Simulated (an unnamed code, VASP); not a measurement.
# AlCo: VASP beside the unnamed code, part 2 of 2

Wanted: the spread between two codes on one cell, functional and k mesh. The cell is taken from a series of runs on this material, whose earlier steps may have relaxed, scaled, displaced or heated it; both programs get it as it stands.

VASP 6.6.1 and the unnamed code.

So far: The structure; VASP: zone-centre phonons, LDA.

## Step 3: unnamed code: zone-centre phonons, LDA

Level of this step: the unnamed code beside VASP: Kohn-Sham DFT, plane waves, LDA (unnamed code).

The unnamed code runs on its PAW soft_1 files.

The same cell, functional (in two slightly different forms), mesh and smearing now go to the unnamed code, which takes its cutoff from its data sets.

input.yaml reads:

```yaml
crystal:
  lattice:
    - [2.7843854506, 0.0, 0.0]
    - [0.0, 2.7843854506, 0.0]
    - [0.0, 0.0, 2.8212675534]
  atoms:
    - { symbol: Al, position: [0.0, 0.0, 0.0] }
    - { symbol: Co, position: [0.5, 0.5, 0.5] }
kpoints:
  mp_grid: { grid: [16, 16, 16] }
hamiltonian:
  xc: lda
  pseudopotentials: { kind: paw, paw: { folder: soft_1 }, xc_functional: pbe }
scf:
  occupations: { method: methfessel_paxton, width: 0.2 }
output:
  eigenvalues: true
phonons:
  method: dfpt
```

Command:

```sh
dft run input.yaml --threads 4 --pin off --max-ram 10240MiB --backend cpu --events-out ev --progress --plain --runs-dir out
```

Numbers of over 12 decimals in the logs are rounded to 6 here.

The log of the run:

```text
zone centre: on kpoints.mp_grid the ground state, and the responses unless they are solved on pairs of k-points, stand on 729 of the mesh's 4096 k-points, reduced under 8 symmetry operations, with k and −k counted as one. Each operation leaves every solved displacement unchanged or reverses it
Engine: dft, aarch64-unknown-linux-gnu
Pseudopotentials: kind: paw
Pseudopotential: Al, paw, valence charge 3, recommended cutoff 420 eV (normal), soft_1/Al.paw
Pseudopotential: Co, paw, valence charge 17, recommended cutoff 420 eV (normal), soft_1/Co.paw
Functional definition: SPW92
  exchange = slater_x
  correlation = pw_c
Crystal: 2 atoms, lattice volume = 21.873 Å³
Basis set: ecut = 420 eV, 437 PW (Γ), exchange–correlation on 40×40×40 points (8 copies of the dense FFT grid, shifted against one another)
Bands: 14, of which v1, the nominal top of the filled ones, is band 10 counted from 1 (9 counted from 0)
Symmetry: 16 space group operations
k-points: 729 of 4096 (irreducible under 8 space group operations)
Non-local potential: Al, projectors of the file, l = 0: 2, l = 1: 2, l = 2: 1
Non-local potential: Co, projectors of the file, l = 0: 3, l = 1: 2, l = 2: 3, l = 3: 1
PAW form: soft (Blöchl's): semilocal exchange-correlation on the pseudo side does not see the compensation charge
PAW frozen core: Al, regenerated for the run's functional, and the local potential with it (the file was generated under x = pbe(κ = 0.804, μ = 0.219515), c = pbe(β = 0.066725))
PAW frozen core: Co, regenerated for the run's functional, and the local potential with it (the file was generated under x = pbe(κ = 0.804, μ = 0.219515), c = pbe(β = 0.066725))
PAW one-centre angular grid: Al, 110 points (default); XC on 64 Gauss nodes
PAW one-centre angular grid: Co, 590 points (default); XC on 64 Gauss nodes
Initial density: superposition of atomic densities (chi_scale 0.1, normalization cell, long waves kept (reshape's long-wave potential 0.00 eV rms))
Initial wavefunctions: pseudopotential atomic-orbital guess
Functional: x = slater, c = lda
SCF iter   1: F=—  HF=-5577.249774 eV  |F-HF|=—  |Δ(HF+E_count)|=         —  Δρ=7.05e-2  dr2=9.63e-1  ethr=3.10e-3  ⟨swp⟩=4.1  Hψ=46499  notcnv=0
preconditioner: auto → none  [metal: Δε(μ)=0.009 eV  Ē_g=8.900 eV  σ=0.200 eV  W_gap=0.04  n_scr=6 (ndim 8)  ℏωp=27.5 eV  f_vac=0.000  D(μ)=0.88/eV (n_scr^D=6)  sad-step TF]
SCF iter   2: F=—  HF=-5577.211454 eV  |F-HF|=—  |Δ(HF+E_count)|=   3.83e-2  S|Δr|=    0.00e0  Δρ=7.84e-2  dr2=1.19e0  ethr=3.10e-3  ⟨swp⟩=1.0  Hψ=16040  notcnv=0
SCF iter   3: F=—  HF=-5577.007830 eV  |F-HF|=—  |Δ(HF+E_count)|=   2.04e-1  S|Δr|=    0.00e0  Δρ=1.41e-2  dr2=3.65e-2  ethr=3.10e-3  ⟨swp⟩=2.4  Hψ=15085  notcnv=0
SCF iter   4: F=—  HF=-5576.999859 eV  |F-HF|=—  |Δ(HF+E_count)|=   7.97e-3  S|Δr|=    0.00e0  Δρ=2.41e-3  dr2=9.25e-4  ethr=1.83e-4  ⟨swp⟩=1.1  Hψ=15696  notcnv=0  defer=16
SCF iter   5: F=—  HF=-5576.999639 eV  |F-HF|=—  |Δ(HF+E_count)|=   2.20e-4  S|Δr|=    0.00e0  Δρ=2.47e-4  dr2=5.52e-6  ethr=4.63e-6  ⟨swp⟩=2.2  Hψ=13125  notcnv=0  defer=16
SCF iter   6: F=—  HF=-5576.999627 eV  |F-HF|=—  |Δ(HF+E_count)|=   1.20e-5  S|Δr|=    0.00e0  Δρ=3.58e-5  dr2=1.29e-7  ethr=2.76e-8  ⟨swp⟩=2.0  Hψ=17420  notcnv=0  defer=16
SCF iter   7: F=—  HF=-5576.999629 eV  |F-HF|=—  |Δ(HF+E_count)|=   1.12e-6  S|Δr|=    0.00e0  Δρ=3.84e-6  dr2=9.04e-10  ethr=6.43e-10  ⟨swp⟩=2.9  Hψ=18499  notcnv=0  defer=16
SCF iter   8: F=—  HF=-5576.999629 eV  |F-HF|=—  |Δ(HF+E_count)|=  6.46e-10  S|Δr|=    0.00e0  Δρ=2.98e-7  dr2=1.86e-11  ethr=4.52e-12  ⟨swp⟩=2.2  Hψ=13034  notcnv=0  defer=16
SCF iter   9: F=-5576.999629 eV  HF=-5576.999629 eV  |F-HF|=9.09e-13  |Δ(HF+E_count)|=  9.09e-12  S|Δr|=    0.00e0  Δρ=3.50e-8  dr2=2.20e-13  ethr=1.00e-12  ⟨swp⟩=5.1  Hψ=39483  notcnv=0
SCF 1 converged in 9 iterations: F = -5576.999629 eV  dr2 = 2.20e-13
  greatest PAW one-centre occupation: 1.001 electrons in one spin orbital (limit 2), on the Co atom at site 1 (counted from 0), in its partial waves of l = 1
DFPT response loops at Γ: preconditioner auto → Kerker (q_TF=auto, 2.688 Å⁻¹) (partly filled bands, converged f_vac=0.000); β = 1.00, the filter's whole step (`scf.mixing.beta` (0.50) is not read by the response loops under this deck's `scf.mixing.preconditioner`; to damp them name `kerker` or `kerker_dos`, under which they read `scf.mixing.beta`, and type it under 1.00, their step now; both keys bind the ground state too); Broyden in place of MSR1
SCF converged after 9 iterations
Stability not checked: this state was not tested for a lower state beside it, because cold or Methfessel-Paxton smearing, or corrected tetrahedra, fill the levels in a way that the test cannot read (fill_not_monotonic; see scf.lower_state_search)
Free energy (F): -5576.999629 eV
Harris-Foulkes:  -5576.999629 eV  (|F-HF|=9.09e-13)
Internal energy: -5577.000955 eV  (E = F + TS)
E sigma→0 (E₀):  -5576.999960 eV
Entropy (-TS):   0.001326 eV (0.663 meV/atom)
Fermi energy:    15.135580 eV
Step filling:    the computed levels leave a gap of 0.0060 eV = 0.0 smearing widths at the electron count; against every level under it full and every level over it empty, smearing changes F+E_penalty+E_count by +0.482 meV and its σ→0 estimate by +0.150 meV
--- Per-component energies (eV) ---
  E_band       = -269.579029
  E_kinetic    = 324.665365
  E_local      = -3427.962913  (includes V_loc(G=0)·N_el)
  E_nonlocal   = 453.722679
  E_hartree    = 1550.706093
  E_xc         = -132.408810
  E_vxc        = -152.222425  (∫ρ·V_xc dr)
  E_paw        = -1958.948842  (= ΣΔE_a)
  E_vpaw       = -569.193889  (= ΣTr[D̂ρ^β])
  E_aug_tail   = -0.000031  (compensation charges beyond the density's cutoff)
  E_ewald      = -2387.248463
  E_core_change = 0.473968  (= ΣΔE_core)
  E_smearing   = 0.001326  (= −TS)
  E_closure    = 0.000000  (closes the sum)
  Σ components = -5576.999629   (vs F -5576.999629, Δ=0.00e0)
--- Band table (eV; the first three rows and the last of 729) ---
  k-point 0: bands = [... 6 lower, 11.8776, 14.2421, 14.2421, 14.2950, 21.0162, 21.5107, 21.5107, 24.0934]
  k-point 1: bands = [... 6 lower, 11.8989, 14.2006, 14.2006, 14.2994, 20.3070, 21.6160, 21.6160, 24.1672]
  k-point 2: bands = [... 6 lower, 11.9602, 14.0865, 14.0865, 14.3120, 19.0026, 21.9221, 21.9221, 24.1176]
  k-point 728: bands = [... 6 lower, 10.9435, 14.8637, 14.9124, 17.4884, 17.5382, 17.5382, 19.6759, 20.8034]
--- Phonons (Γ-DFPT): 4 representative perturbations + reference, on 729 of 4096 k-points (Σ response iterations 12) ---
  k mesh reduced under 8 symmetry operations, with k and −k counted as one. Each operation leaves every solved displacement unchanged or reverses it
  ASR residual: 1.362e-5 → 0.000e0 eV/Å²; symmetrization residual: 1.412e-6 eV/Å²
  ASR residual per site (eV/Å²): 1.36e-5 1.30e-5
  Γ frequencies (cm⁻¹): 0.00 0.00 0.00 343.23 343.23 344.18
  non-analytic LO–TO correction: not included (Born effective charges unavailable; polar crystals: no LO–TO splitting at Γ)
```

It took 18 s on 4 threads of Arm Neoverse V2, shared host; peak memory 0.93 GiB.

The column dr2 measures how far the density is from self-consistency, as an energy; F and HF (Harris–Foulkes) agree once it is small.

## Step 4: Comparison

Known differences besides the potentials themselves: the data sets hold 20 valence electrons in the unnamed code (on its PAW soft_1 files) and 12 in VASP; the cutoff is 420 eV in the unnamed code and 600 eV in VASP; VASP's log shows a relativistic correction to its local exchange, the unnamed code's none. Total energies have different zeros and are not compared.

The two programs side by side:

```csv
quantity,unnamed code,VASP,difference
optical mode 1 to 2 (cm⁻¹),343.2,345.0,-0.52 %
optical mode 3 (cm⁻¹),344.2,346.1,-0.54 %
```

Modes are paired by rising frequency, not by their patterns, so a pair may set unlike modes beside each other; they are those without the splitting of longitudinal modes.

## Step 5: Outcome

- r.m.s. difference of the optical zone-centre modes, each program's sorted by frequency (zone-centre phonons, LDA): 1.8 cm⁻¹
- difference in optical mode 3 (zone-centre phonons, LDA): -0.5 %

What this shows: The r.m.s. difference of the optical zone-centre modes, each program's sorted by frequency is 1.8 cm⁻¹ (zone-centre phonons, LDA). The data sets hold unlike numbers of valence electrons (20 in the unnamed code and 12 in VASP), so part of the differences may come from the potentials. Among the rows given in per cent, the largest difference of the zone-centre phonons, LDA pair is in optical mode 3, -0.5 %. Such differences can come from data sets, numerical settings and the points named under the comparisons, not from the functional's error against experiment.

[Lines on the potential files, build, host, timing and source positions are cut from VASP's logs without a mark.]

[Logs are printed without paths, hosts, clocks, repeated set-up lines and the standing remarks that a program may print on its own settings, such as how far it seeks lower states.]

[Hosts, paths, dates, database ids (printed as entryN), source tags and the programs' standing remarks are cut or masked in the printed files.]

[VASP runs that did not converge can be left out without a line of their own.]
